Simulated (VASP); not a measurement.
# SrCuSi (P-6m2) in VASP: further runs

SrCuSi is run at these levels: PBEsol; tasks: single point.

Program: VASP 6.6.1. These are calculated values, not measurements. Logs are shortened: lines on timing, memory, paths and dates and some standing lists are left out, and cuts for length are marked.

## 1. The cell of the first run

Symmetry: P-6m2, No. 187, hexagonal system. Conventional cell: a = 4.090 Å, b = 4.090 Å, c = 4.668 Å, α = 90.00°, β = 90.00°, γ = 120.00°. Sr (site symmetry -6m2) has 6 Cu at 3.32 Å and 6 Si at 3.32 Å and 6 Sr at 4.09 Å within 4.4 Å. Si (site symmetry -6m2) has 3 Cu at 2.36 Å within 3.1 Å. Cu (site symmetry -6m2) has 3 Si at 2.36 Å within 3.1 Å.

## 2. Single point, PBEsol

Input file INCAR:

```
SYSTEM = SrCuSi
PREC = Accurate ; ENCUT = 600
EDIFF = 1E-6 ; ISMEAR = -1
SIGMA = 0.1 ; LREAL = .False.
LASPH = .True. ; NELM = 120
ALGO = Normal ; ISIF = 2
LWAVE = .False. ; LCHARG = .False.
GGA = PS ; NBANDS = 20
GGA_COMPAT = .False.
```

Input file KPOINTS:

```
Automatic mesh
0
Gamma
  7 7 6
  0 0 0
```

Input file POSCAR:

```
SrCuSi
1.0
    4.0896135700      0.0000000000      0.0000000000
   -2.0448067900      3.5417092400      0.0000000000
    0.0000000000      0.0000000000      4.6678624300
Sr Si Cu
1 1 1
Direct
    0.0000000000      0.0000000000      0.0000000000
    0.6666666667      0.3333333333      0.5000000000
    0.3333333333      0.6666666667      0.5000000000
```

Potentials or basis: VASP PAW PBE potentials, release 64 (Sr_sv, Si, Cu).

Command:

```sh
$ cat potpaw_PBE.64/Sr_sv/POTCAR potpaw_PBE.64/Si/POTCAR potpaw_PBE.64/Cu/POTCAR > POTCAR
$ mpirun -np 1 vasp_std > vasp.out
```

OUTCAR:

```text
SYSTEM = SrCuSi
   PREC = Accurate
   ENCUT = 600
   EDIFF = 1E-6
   ISMEAR = -1
   LREAL = .False.
   LASPH = .True.
   NELM = 120
   ISIF = 2
   GGA = PS

 ion  position               nearest neighbor table
   1  0.000  0.000  0.000-   3 3.32   3 3.32   2 3.32   2 3.32   2 3.32   2 3.32   3 3.32   3 3.32
                             2 3.32   3 3.32   2 3.32   3 3.32
   2  0.667  0.333  0.500-   3 2.36   3 2.36   3 2.36   1 3.32   1 3.32   1 3.32   1 3.32   1 3.32
                             1 3.32
   3  0.333  0.667  0.500-   2 2.36   2 2.36   2 2.36   1 3.32   1 3.32   1 3.32   1 3.32   1 3.32
                             1 3.32

  LATTYP: Found a hexagonal cell.
 ALAT       =     4.0896135700
 C/A-ratio  =     1.1413944986

  Lattice vectors:

 A1 = (   4.0896135700,   0.0000000000,   0.0000000000)
 A2 = (  -2.0448067900,   3.5417092400,   0.0000000000)
 A3 = (   0.0000000000,   0.0000000000,   4.6678624300)

Analysis of symmetry for initial positions (statically):
=====================================================================
 Subroutine PRICEL returns:
 Original cell was already a primitive cell.

 Routine SETGRP: Setting up the symmetry group for a
 hexagonal supercell.

 Subroutine GETGRP returns: Found 12 space group operations
 (whereof 12 operations were pure point group operations)
 out of a pool of 24 trial point group operations.

The static configuration has the point symmetry D_3h.

Analysis of symmetry for dynamics (positions and initial velocities):
=====================================================================
 Subroutine PRICEL returns:
 Original cell was already a primitive cell.

 Routine SETGRP: Setting up the symmetry group for a
 hexagonal supercell.

 Subroutine GETGRP returns: Found 12 space group operations
 (whereof 12 operations were pure point group operations)
 out of a pool of 24 trial point group operations.

The dynamic configuration has the point symmetry D_3h.

 Subroutine INISYM returns: Found 12 space group operations
 (whereof 12 operations are pure point group operations),
 and found     1 'primitive' translations

----------------------------------------------------------------------------------------

                                     Primitive cell

  volume of cell :      67.6104

  direct lattice vectors                    reciprocal lattice vectors
     4.089613570  0.000000000  0.000000000     0.244521880  0.141174774  0.000000000
    -2.044806790  3.541709240  0.000000000     0.000000000  0.282349547  0.000000000
     0.000000000  0.000000000  4.667862430     0.000000000  0.000000000  0.214230821

  length of vectors
     4.089613570  4.089613570  4.667862430     0.282349547  0.282349547  0.214230821

  position of ions in fractional coordinates (direct lattice)
     0.000000000  0.000000000  0.000000000
     0.666666667  0.333333333  0.500000000
     0.333333333  0.666666667  0.500000000

  ion indices of the primitive-cell ions
   primitive index   ion index
                 1           1
                 2           2
                 3           3

----------------------------------------------------------------------------------------

 KPOINTS: Automatic mesh

Automatic generation of k-mesh.
 Grid dimensions read from file:
 generate k-points for:    7    7    6

 Generating k-lattice:

  Cartesian coordinates                     Fractional coordinates (reciprocal lattice)
     0.034931697  0.020167825  0.000000000     0.142857143  0.000000000  0.000000000
     0.000000000  0.040335650  0.000000000     0.000000000  0.142857143  0.000000000
     0.000000000  0.000000000  0.035705137     0.000000000  0.000000000  0.166666667

  Length of vectors
     0.040335650  0.040335650  0.035705137

  Shift w.r.t. Gamma in fractional coordinates (k-lattice)
     0.000000000  0.000000000  0.000000000

 Subroutine IBZKPT returns following result:
 ===========================================

 Found     32 irreducible k-points:

 Following reciprocal coordinates:
            Coordinates               Weight
  0.000000  0.000000  0.000000      1.000000
  0.142857  0.000000  0.000000      6.000000
  0.285714 -0.000000  0.000000      6.000000
  0.428571  0.000000  0.000000      6.000000
  0.142857  0.142857  0.000000      6.000000
  0.285714  0.142857  0.000000     12.000000
[... 16 lines left out ...]
  0.428571  0.142857  0.333333     12.000000
  0.285714  0.285714  0.333333     12.000000
 [... further k-points ...]
   k-points           NKPTS =     32   k-points in BZ     NKDIM =     32   number of bands    NBANDS=     20
   number of dos      NEDOS =    301   number of ions     NIONS =      3
   total plane-waves  NPLWV =  51840
   dimension x,y,z NGX =    36 NGY =   36 NGZ =   40
   dimension x,y,z NGXF=    72 NGYF=   72 NGZF=   80
   ions per type =               1   1   1
   NGX,Y,Z   is equivalent  to a cutoff of  14.63, 14.63, 14.25 a.u.
   NGXF,Y,Z  is equivalent  to a cutoff of  29.27, 29.27, 28.49 a.u.
 SYSTEM =  SrCuSi
   PREC   = accura    normal or accurate (medium, high low for compatibility)
   ISTART =      0    job   : 0-new  1-cont  2-samecut
   ICHARG =      2    charge: 1-file 2-atom 10-const
   ISPIN  =      1    spin polarized calculation?
   LNONCOLLINEAR =      F non collinear calculations
   LSORBIT =      F    spin-orbit coupling
   LASPH  =      T    aspherical Exc in radial PAW
   ENCUT  =  600.0 eV  44.10 Ry    6.64 a.u.   8.17  8.17  9.32*2*pi/ulx,y,z
   NELM   =    120;   NELMIN=  2; NELMDL= -5     # of ELM steps
   EDIFF  = 0.1E-05   stopping-criterion for ELM
   LREAL  =      F    real-space projection
   EDIFFG = 0.1E-04   stopping-criterion for IOM
   NSW    =      0    number of steps for IOM
   IBRION =     -1    ionic relax: 0-MD 1-quasi-New 2-CG
   NFREE  =      0    steps in history (QN), initial steepest desc. (CG)
   ISIF   =      2    stress and relaxation
   ISYM   =      2    0-nonsym 1-usesym 2-fastsym
   POTIM  = 0.5000    time-step for ionic-motion
   TEBEG  =    0.0;   TEEND  =   0.0 temperature during run
   PSTRESS=    0.0 pullay stress
   NELECT =      25.0000    total number of electrons
   NUPDOWN=      -1.0000    fix difference up-down
   EMIN   =  10.00;   EMAX   =-10.00  energy-range for DOS
   EFERMI =   0.00;   METHOD = LEGACY
   ISMEAR =    -1;   SIGMA  =   0.10  broadening in eV -4-tet -1-fermi 0-gaus
   EFERMI_NEDOS =   21; number of points for ismear=-14 and -15
   IALGO  =     38    algorithm
   IMIX   =      4    mixing-type and parameters
     AMIX     =   0.40;   BMIX     =  1.00
     AMIX_MAG =   1.60;   BMIX_MAG =  1.00
  volume/ion in A,a.u.               =      22.54       152.09
  Fermi-wavevector in a.u.,A,eV,Ry     =   1.175034  2.220492 18.785630  1.380705
  Thomas-Fermi vector in A             =   2.311421
   LORBIT       =      0    0 simple, 1 ext, 2 COOP (PROOUT), +10 PAW based schemes
   GGA     = PS    functional components
   LHFCALC =     F    Hartree Fock is set to
   AEXX    =    0.0000 exact exchange contribution
   IVDW    =     0    specifies the selected vdW correction
   LEPSILON=     F    determine dielectric tensor
   LRPA    =     F    only Hartree local field effects (RPA)
 non-spin polarized calculation
  energy-cutoff  :      600.00
  volume of cell :       67.61
 maximum number of plane-waves:      2281
 NGX is ok and might be reduce to    36
   NGX = 17   NGY = 17   NGZ = 19

 number of electron      25.0000012 magnetization

 Free energy of the ion-electron system (eV)
  ---------------------------------------------------
  ext. energy  EPLUGINS =         0.00000000
  ---------------------------------------------------
  free energy    TOTEN  =       -12.94017049 eV

  energy without entropy =      -12.87655725  energy(sigma->0) =      -12.90836387

 E-fermi :   4.1266     XC(G=0):  -9.8388

 val. band max:        4.1141784399   @ k =   0.4286   0.0000   0.0000
 cond. band min:       4.1360983060   @ k =   0.1429   0.0000   0.1667
 fundamental gap:      0.0219198661
 Fermi energy:         4.1266353848

 k-point     1 :       0.0000    0.0000    0.0000
  band No.  band energies     occupation
      1     -30.7286      2.00000
      2     -12.7578      2.00000
      3     -12.7173      2.00000
      4     -12.7173      2.00000
      5      -4.6272      2.00000
      6       0.3994      2.00000
[... 12 lines left out ...]
     19       9.2390      0.00000
     20      10.0890      0.00000

 k-point     2 :       0.1429    0.0000    0.0000
  band No.  band energies     occupation
      1     -30.7250      2.00000
      2     -12.7741      2.00000
      3     -12.7486      2.00000
      4     -12.7295      2.00000
      5      -4.3952      2.00000
      6       0.3187      2.00000
[... 12 lines left out ...]
     19       9.2752      0.00000
     20      10.2195      0.00000

 k-point     3 :       0.2857   -0.0000    0.0000
  band No.  band energies     occupation
      1     -30.7169      2.00000
      2     -12.8974      2.00000
      3     -12.7565      2.00000
      4     -12.7278      2.00000
      5      -3.7712      2.00000
      6       0.0966      2.00000
[... 12 lines left out ...]
     19       9.4023      0.00000
     20      11.7162      0.00000

 k-point     4 :       0.4286    0.0000    0.0000
  band No.  band energies     occupation
      1     -30.7104      2.00000
      2     -12.9925      2.00000
      3     -12.7780      2.00000
      4     -12.7110      2.00000
      5      -3.0567      2.00000
      6      -0.2413      2.00000
[... 429 lines left out ...]
 k-point    23 :       0.4286    0.1429    0.3333
  band No.  band energies     occupation
      1     -30.7073      2.00000
      2     -12.9724      2.00000
      3     -12.8103      2.00000
      4     -12.7557      2.00000
      5      -2.8951      2.00000
      6       0.0783      2.00000
[... 12 lines left out ...]
     19      10.8039      0.00000
     20      11.0776      0.00000

 k-point    24 :       0.2857    0.2857    0.3333
  band No.  band energies     occupation
      1     -30.7065      2.00000
      2     -12.9353      2.00000
      3     -12.8629      2.00000
      4     -12.7526      2.00000
      5      -2.8228      2.00000
      6       0.1048      2.00000
[... 12 lines left out ...]
     19      10.5331      0.00000
     20      11.2114      0.00000

 [... further k-points ...]

------------------------ aborting loop because EDIFF is reached ----------------------------------------

  FORCE on cell =-STRESS in cart. coord.  units (eV):
  Direction    XX          YY          ZZ          XY          YZ          ZX
  --------------------------------------------------------------------------------------
  -------------------------------------------------------------------------------------
  Total       -0.6737114     -0.6737114     -0.4944121      0.0000000     -0.0000000      0.0000000
  in kB      -15.9650867    -15.9650866    -11.7161908      0.0000000     -0.0000000      0.0000000
  external PRESSURE =     -14.5487880 kB  Pullay stress =       0.0000000 kB

 VOLUME and BASIS-vectors are now :
 -----------------------------------------------------------------------------
  energy-cutoff  :      600.00
  volume of cell :       67.61
      direct lattice vectors                 reciprocal lattice vectors
     4.089613570  0.000000000  0.000000000     0.244521880  0.141174774  0.000000000
    -2.044806790  3.541709240  0.000000000     0.000000000  0.282349547  0.000000000
     0.000000000  0.000000000  4.667862430     0.000000000  0.000000000  0.214230821

 POSITION                                       TOTAL-FORCE (eV/Angst)
 -----------------------------------------------------------------------------------
      0.00000      0.00000      0.00000        -0.000000      0.000000      0.000000
      2.04481      1.18057      2.33393         0.000000     -0.000000      0.000000
     -0.00000      2.36114      2.33393        -0.000000      0.000000      0.000000
 -----------------------------------------------------------------------------------
    total drift:                                0.000001     -0.000001     -0.000000

  FREE ENERGIE OF THE ION-ELECTRON SYSTEM (eV)
  ---------------------------------------------------
  free  energy   TOTEN  =       -12.9401704915 eV

  energy  without entropy=      -12.8765572540  energy(sigma->0) =      -12.90836387
```

Run time: 47 s. Hardware: 1 thread of Intel Xeon 8481C, shared host; peak memory 0.25 GiB.

Results:

| Quantity | Value |
| --- | --- |
| Free energy | -12.9402 eV |
| Pressure | -1.5 GPa |
| Band gap on the k mesh | zero (an odd number of electrons rules out a gap without spin polarisation) |

Stress tensor (GPa, compression positive):
```
-1.60  0.00  0.00
 0.00 -1.60  0.00
 0.00  0.00 -1.17
```

Levels at points of the mesh, in eV from the Fermi level:
```csv
k point,band 10,band 11,band 12,band 13,band 14,band 15
"(0.00, 0.00, 0.00)",-2.97,-0.60,0.84,1.16,1.16,3.25
"(0.00, 0.00, 0.50)",-3.00,-2.84,2.03,2.03,3.32,3.32
```

Caveat: the PAW data sets were made with another functional, which shifts forces and pressure a little.

[end of part 1 of 2]

The gap in the log of VASP goes by the Fermi energy; the results here count the filled bands.